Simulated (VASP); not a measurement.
Input of a VASP 6.6.1 run:

Contents of INCAR:

```
SYSTEM = K2TaNbO6
PREC = Accurate
ENCUT = 520
EDIFF = 1E-7
ISMEAR = -1
SIGMA = 0.05
LREAL = .FALSE.
LASPH = .TRUE.
NELM = 60
ALGO = Normal
ISIF = 2
LWAVE = .FALSE.
LCHARG = .FALSE.
GGA = PS
NBANDS = 50
```

KPOINTS

```
Automatic mesh
0
G
  5 5 5
  0 0 0
```

Contents of POSCAR:

```
K2TaNbO6
1.0
    5.6369827769      0.0000000000      0.0000000000
    2.8184913885      4.8817702855      0.0000000000
    2.8184913885      1.6272567618      4.6025771641
K Ta Nb O
2 1 1 6
Direct
    0.2500000000      0.2500000000      0.2500000000
    0.7500000000      0.7500000000      0.7500000000
    0.5000000000      0.5000000000      0.5000000000
    0.0000000000      0.0000000000      0.0000000000
    0.7499916444      0.2500083556      0.2500083556
    0.2500083556      0.7499916444      0.7499916444
    0.2500083556      0.7499916444      0.2500083556
    0.7499916444      0.2500083556      0.7499916444
    0.2500083556      0.2500083556      0.7499916444
    0.7499916444      0.7499916444      0.2500083556
```

Potentials or basis: VASP PAW PBE potentials, release 64 (K_sv, Ta_pv, Nb_sv, O).

The run is started by

```console
$ cat potpaw_PBE.64/K_sv/POTCAR potpaw_PBE.64/Ta_pv/POTCAR potpaw_PBE.64/Nb_sv/POTCAR potpaw_PBE.64/O/POTCAR > POTCAR
$ mpirun -np 1 vasp_std > vasp.out
```

(1) What does it give for the pressure?

(2) What does it give for the band gap on the k mesh?

Results:

(1) 0.3 GPa.

(2) 1.77 eV.

Caveat: the PAW data sets were made with another functional, which shifts forces and pressure a little; spin-orbit coupling is left out, which moves the levels of the heavy elements; an odd mesh through Γ misses points on the zone boundary, where band edges can lie.

Timing: the PBEsol single point behind this (10 atoms in its input) took 51 s of wall time on one MPI rank of Intel Xeon 6975P-C (Granite Rapids). The host was shared with other jobs, which can slow a run.
